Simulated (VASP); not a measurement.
# KPt (P-6m2) in VASP: notebook

The runs below take KPt through single point, relaxation of cell and atoms, with r2SCAN.

Everything below comes from runs of VASP 6.6.1. Logs are shortened: lines on timing, memory, paths and dates and some standing lists are left out, and cuts for length are marked.

## Step 1: The cell of the first run

The structure is hexagonal, space group P-6m2 (No. 187). Conventional cell: a = 2.955 Å, b = 2.955 Å, c = 5.309 Å, α = 90.00°, β = 90.00°, γ = 120.00°. Within 3.9 Å of K (site symmetry -6m2) lie 6 K at 2.95 Å and 6 Pt at 3.16 Å. Pt (site symmetry -6m2) has 6 Pt at 2.95 Å and 6 K at 3.16 Å within 3.9 Å.

## Step 2: Single point, r2SCAN

Contents of POSCAR:

```
KPt
1.0
    2.9546476127     -0.0000028423      0.0000000000
   -1.4773213449      2.5588013130      0.0000000000
    0.0000000000      0.0000000000      5.3094846445
K Pt
1 1
Direct
    0.3333333333      0.6666666667      0.5000000000
    0.0000000000      0.0000000000      0.0000000000
```

Contents of INCAR.step1:

```
SYSTEM = KPt
ALGO     = Normal         ! electronic algorithm
EDIFF    = 1E-4           ! SCF threshold, eV
ENCUT    = 520            ! plane-wave cutoff, eV
GGA      = PE             ! functional
ISMEAR   = -1             ! smearing method
LASPH    = .TRUE.         ! aspherical terms in the spheres
LCHARG   = .FALSE.        ! write CHGCAR
LREAL    = .FALSE.        ! projectors in reciprocal space
LWAVE    = .TRUE.         ! write WAVECAR
NBANDS   = 16             ! bands
NELM     = 100            ! most SCF steps
PREC     = Accurate       ! precision mode
SIGMA    = 0.05           ! smearing width, eV
```

Contents of INCAR.step2:

```
SYSTEM = KPt
ALGO     = Normal         ! electronic algorithm
EDIFF    = 1E-7           ! SCF threshold, eV
ENCUT    = 520            ! plane-wave cutoff, eV
ISIF     = 2              ! what is computed and relaxed
ISMEAR   = -1             ! smearing method
ISTART   = 1            
LASPH    = .TRUE.         ! aspherical terms in the spheres
LCHARG   = .TRUE.         ! write CHGCAR
LELF     = .TRUE.         ! ELF
LMIXTAU  = .TRUE.       
LREAL    = .FALSE.        ! projectors in reciprocal space
LVHAR    = .TRUE.       
LWAVE    = .FALSE.        ! write WAVECAR
METAGGA  = R2SCAN         ! meta-GGA
NBANDS   = 16             ! bands
NELM     = 100            ! most SCF steps
PREC     = Accurate       ! precision mode
SIGMA    = 0.05           ! smearing width, eV
```

Contents of KPOINTS:

```
k-points
0
G
  9 9 4
  0 0 0
```

Potentials or basis: VASP PAW PBE potentials, release 64 (K_sv, Pt).

The run is started by

```console
> cat potpaw_PBE.64/K_sv/POTCAR potpaw_PBE.64/Pt/POTCAR > POTCAR
> cp INCAR.step1 INCAR
> mpirun -np 1 vasp_std > vasp.out
> cp INCAR.step2 INCAR
> mpirun -np 1 vasp_std > vasp.out
```

OUTCAR:

```text
SYSTEM = KPt
   EDIFF = 1E-7
   ENCUT = 520
   ISIF = 2
   ISMEAR = -1
   ISTART = 1
   LASPH = .TRUE.
   LREAL = .FALSE.
   METAGGA = R2SCAN
   NELM = 100
   PREC = Accurate

 ion  position               nearest neighbor table
   1  0.333  0.667  0.500-   2 3.16   2 3.16   2 3.16   2 3.16   2 3.16   2 3.16
   2  0.000  0.000  0.000-   1 3.16   1 3.16   1 3.16   1 3.16   1 3.16   1 3.16

  LATTYP: Found a hexagonal cell.
 ALAT       =     2.9546476127
 C/A-ratio  =     1.7969942073

  Lattice vectors:

 A1 = (   2.9546476127,  -0.0000028423,   0.0000000000)
 A2 = (  -1.4773213449,   2.5588013130,   0.0000000000)
 A3 = (   0.0000000000,   0.0000000000,   5.3094846445)

Analysis of symmetry for initial positions (statically):
=====================================================================
 Subroutine PRICEL returns:
 Original cell was already a primitive cell.

 Routine SETGRP: Setting up the symmetry group for a
 hexagonal supercell.

 Subroutine GETGRP returns: Found 12 space group operations
 (whereof 12 operations were pure point group operations)
 out of a pool of 24 trial point group operations.

The static configuration has the point symmetry D_3h.

Analysis of symmetry for dynamics (positions and initial velocities):
=====================================================================
 Subroutine PRICEL returns:
 Original cell was already a primitive cell.

 Routine SETGRP: Setting up the symmetry group for a
 hexagonal supercell.

 Subroutine GETGRP returns: Found 12 space group operations
 (whereof 12 operations were pure point group operations)
 out of a pool of 24 trial point group operations.

The dynamic configuration has the point symmetry D_3h.

 Subroutine INISYM returns: Found 12 space group operations
 (whereof 12 operations are pure point group operations),
 and found     1 'primitive' translations

----------------------------------------------------------------------------------------

                                     Primitive cell

  volume of cell :      40.1416

  direct lattice vectors                    reciprocal lattice vectors
     2.954647613 -0.000002842  0.000000000     0.338450024  0.195403778  0.000000000
    -1.477321345  2.558801313  0.000000000     0.000000376  0.390808208  0.000000000
     0.000000000  0.000000000  5.309484645     0.000000000  0.000000000  0.188342196

  length of vectors
     2.954647613  2.954647613  5.309484645     0.390808208  0.390808208  0.188342196

  position of ions in fractional coordinates (direct lattice)
     0.333333333  0.666666667  0.500000000
     0.000000000  0.000000000  0.000000000

  ion indices of the primitive-cell ions
   primitive index   ion index
                 1           1
                 2           2

----------------------------------------------------------------------------------------

 KPOINTS: k-points

Automatic generation of k-mesh.
 Grid dimensions read from file:
 generate k-points for:    9    9    4

 Generating k-lattice:

  Cartesian coordinates                     Fractional coordinates (reciprocal lattice)
     0.037605558  0.021711531  0.000000000     0.111111111  0.000000000  0.000000000
     0.000000042  0.043423134  0.000000000    -0.000000000  0.111111111  0.000000000
     0.000000000  0.000000000  0.047085549     0.000000000  0.000000000  0.250000000

  Length of vectors
     0.043423134  0.043423134  0.047085549

  Shift w.r.t. Gamma in fractional coordinates (k-lattice)
     0.000000000  0.000000000  0.000000000

 Subroutine IBZKPT returns following result:
 ===========================================

 Found     36 irreducible k-points:

 Following reciprocal coordinates:
            Coordinates               Weight
  0.000000  0.000000  0.000000      1.000000
  0.111111  0.000000  0.000000      6.000000
  0.222222  0.000000  0.000000      6.000000
  0.333333 -0.000000  0.000000      6.000000
  0.444444  0.000000  0.000000      6.000000
  0.111111  0.111111  0.000000      6.000000
[... 16 lines left out ...]
  0.333333  0.222222  0.250000     24.000000
  0.333333  0.333333  0.250000      4.000000
 [... further k-points ...]
   k-points           NKPTS =     36   k-points in BZ     NKDIM =     36   number of bands    NBANDS=     16
   number of dos      NEDOS =    301   number of ions     NIONS =      2
   total plane-waves  NPLWV =  23040
   dimension x,y,z NGX =    24 NGY =   24 NGZ =   40
   dimension x,y,z NGXF=    48 NGYF=   48 NGZF=   80
   ions per type =               1   1
   NGX,Y,Z   is equivalent  to a cutoff of  13.50, 13.50, 12.52 a.u.
   NGXF,Y,Z  is equivalent  to a cutoff of  27.01, 27.01, 25.05 a.u.
 SYSTEM =  KPt
   PREC   = accura    normal or accurate (medium, high low for compatibility)
   ISTART =      1    job   : 0-new  1-cont  2-samecut
   ICHARG =      0    charge: 1-file 2-atom 10-const
   ISPIN  =      1    spin polarized calculation?
   LNONCOLLINEAR =      F non collinear calculations
   LSORBIT =      F    spin-orbit coupling
   LASPH  =      T    aspherical Exc in radial PAW
   ENCUT  =  520.0 eV  38.22 Ry    6.18 a.u.   5.49  5.49  9.87*2*pi/ulx,y,z
   NELM   =    100;   NELMIN=  2; NELMDL=  0     # of ELM steps
   EDIFF  = 0.1E-06   stopping-criterion for ELM
   LREAL  =      F    real-space projection
   EDIFFG = 0.1E-05   stopping-criterion for IOM
   NSW    =      0    number of steps for IOM
   IBRION =     -1    ionic relax: 0-MD 1-quasi-New 2-CG
   NFREE  =      0    steps in history (QN), initial steepest desc. (CG)
   ISIF   =      2    stress and relaxation
   ISYM   =      2    0-nonsym 1-usesym 2-fastsym
   POTIM  = 0.5000    time-step for ionic-motion
   TEBEG  =    0.0;   TEEND  =   0.0 temperature during run
   PSTRESS=    0.0 pullay stress
   NELECT =      19.0000    total number of electrons
   NUPDOWN=      -1.0000    fix difference up-down
   EMIN   =  10.00;   EMAX   =-10.00  energy-range for DOS
   EFERMI =   0.00;   METHOD = LEGACY
   ISMEAR =    -1;   SIGMA  =   0.05  broadening in eV -4-tet -1-fermi 0-gaus
   EFERMI_NEDOS =   21; number of points for ismear=-14 and -15
   IALGO  =     38    algorithm
   IMIX   =      4    mixing-type and parameters
     AMIX     =   0.40;   BMIX     =  1.00
     AMIX_MAG =   1.60;   BMIX_MAG =  1.00
  volume/ion in A,a.u.               =      20.07       135.44
  Fermi-wavevector in a.u.,A,eV,Ry     =   1.275835  2.410979 22.146956  1.627755
  Thomas-Fermi vector in A             =   2.408525
   LORBIT       =      0    0 simple, 1 ext, 2 COOP (PROOUT), +10 PAW based schemes
   METAGGA = R2SCAN    functional components
   LHFCALC =     F    Hartree Fock is set to
   AEXX    =    0.0000 exact exchange contribution
   IVDW    =     0    specifies the selected vdW correction
   LEPSILON=     F    determine dielectric tensor
   LRPA    =     F    only Hartree local field effects (RPA)
 non-spin polarized calculation
  energy-cutoff  :      520.00
  volume of cell :       40.14
 maximum number of plane-waves:      1107
 NGX is ok and might be reduce to    24
   NGX = 11   NGY = 11   NGZ = 19

 number of electron      18.9999999 magnetization

 Free energy of the ion-electron system (eV)
  ---------------------------------------------------
  ext. energy  EPLUGINS =         0.00000000
  ---------------------------------------------------
  free energy    TOTEN  =       -57.12268956 eV

  energy without entropy =      -57.11474517  energy(sigma->0) =      -57.11871736

 E-fermi :   5.9448     XC(G=0): -11.5004

 val. band max:        5.9185704388   @ k =   0.4444   0.0000   0.2500
 cond. band min:       6.0005756004   @ k =   0.0000   0.0000   0.2500
 fundamental gap:      0.0820051616
 Fermi energy:         5.9447958803

 k-point     1 :       0.0000    0.0000    0.0000
  band No.  band energies     occupation
      1     -28.2860      2.00000
      2     -10.7208      2.00000
      3      -9.7527      2.00000
      4      -9.7527      2.00000
      5      -1.1026      2.00000
      6       2.2478      2.00000
[... 8 lines left out ...]
     15      15.3157      0.00000
     16      15.3157      0.00000

 k-point     2 :       0.1111    0.0000    0.0000
  band No.  band energies     occupation
      1     -28.2256      2.00000
      2     -10.6628      2.00000
      3     -10.0762      2.00000
      4      -9.8182      2.00000
      5      -0.6872      2.00000
      6       2.4116      2.00000
[... 8 lines left out ...]
     15      15.1026      0.00000
     16      15.1872      0.00000

 k-point     3 :       0.2222    0.0000    0.0000
  band No.  band energies     occupation
      1     -28.0684      2.00000
      2     -10.8397      2.00000
      3     -10.5120      2.00000
      4      -9.9795      2.00000
      5       0.3785      2.00000
      6       2.6372      2.00000
[... 8 lines left out ...]
     15      14.8841      0.00000
     16      15.1291      0.00000

 k-point     4 :       0.3333   -0.0000    0.0000
  band No.  band energies     occupation
      1     -27.8814      2.00000
      2     -11.6367      2.00000
      3     -10.3329      2.00000
      4     -10.1558      2.00000
      5       1.0955      2.00000
      6       2.6478      2.00000
[... 8 lines left out ...]
     15      15.1854      0.00000
     16      15.5304      0.00000
[... 324 lines left out ...]
 k-point    22 :       0.2222    0.2222    0.2500
  band No.  band energies     occupation
      1     -27.7972      2.00000
      2     -11.6582      2.00000
      3     -10.6165      2.00000
      4     -10.2558      2.00000
      5       2.3282      2.00000
      6       2.4453      2.00000
[... 8 lines left out ...]
     15      14.3405      0.00000
     16      15.0087      0.00000

 k-point    23 :       0.3333    0.2222    0.2500
  band No.  band energies     occupation
      1     -27.6991      2.00000
      2     -11.8370      2.00000
      3     -10.9416      2.00000
      4     -10.1538      2.00000
      5       2.1314      2.00000
      6       2.4763      2.00000
[... 8 lines left out ...]
     15      13.7691      0.00000
     16      14.9920      0.00000

 k-point    24 :       0.3333    0.3333    0.2500
  band No.  band energies     occupation
      1     -27.6649      2.00000
      2     -11.4996      2.00000
      3     -11.4799      2.00000
      4     -10.1186      2.00000
      5       2.7104      2.00000
      6       2.8729      2.00000
[... 8 lines left out ...]
     15      13.2819      0.00000
     16      14.4773      0.00000

 [... further k-points ...]

------------------------ aborting loop because EDIFF is reached ----------------------------------------

  FORCE on cell =-STRESS in cart. coord.  units (eV):
  Direction    XX          YY          ZZ          XY          YZ          ZX
  --------------------------------------------------------------------------------------
  -------------------------------------------------------------------------------------
  Total        0.0449602      0.0449602      0.1046707     -0.0000000     -0.0000000      0.0000000
  in kB        1.7945034      1.7945034      4.1777382     -0.0000000     -0.0000000      0.0000000
  external PRESSURE =       2.5889150 kB  Pullay stress =       0.0000000 kB

 VOLUME and BASIS-vectors are now :
 -----------------------------------------------------------------------------
  energy-cutoff  :      520.00
  volume of cell :       40.14
      direct lattice vectors                 reciprocal lattice vectors
     2.954647613 -0.000002842  0.000000000     0.338450024  0.195403778  0.000000000
    -1.477321345  2.558801313  0.000000000     0.000000376  0.390808208  0.000000000
     0.000000000  0.000000000  5.309484645     0.000000000  0.000000000  0.188342196

 POSITION                                       TOTAL-FORCE (eV/Angst)
 -----------------------------------------------------------------------------------
      0.00000      1.70587      2.65474         0.000000     -0.000000      0.000000
      0.00000      0.00000      0.00000        -0.000000      0.000000      0.000000
 -----------------------------------------------------------------------------------
    total drift:                                0.000000     -0.000000     -0.000000

  FREE ENERGIE OF THE ION-ELECTRON SYSTEM (eV)
  ---------------------------------------------------
  free  energy   TOTEN  =       -57.1226895580 eV

  energy  without entropy=      -57.1147451700  energy(sigma->0) =      -57.11871736
```

Wall time 38 s (1 thread of Intel Xeon 6975P-C (Granite Rapids), shared host); peak memory 0.18 GiB.

Results:

- Free energy: -57.1227 eV
- Pressure: 0.3 GPa

Caveat: the PAW data sets were made with another functional, which shifts forces and pressure a little; spin-orbit coupling is left out, which moves the levels of the heavy elements.

(Part 1 of 2 ends here.)
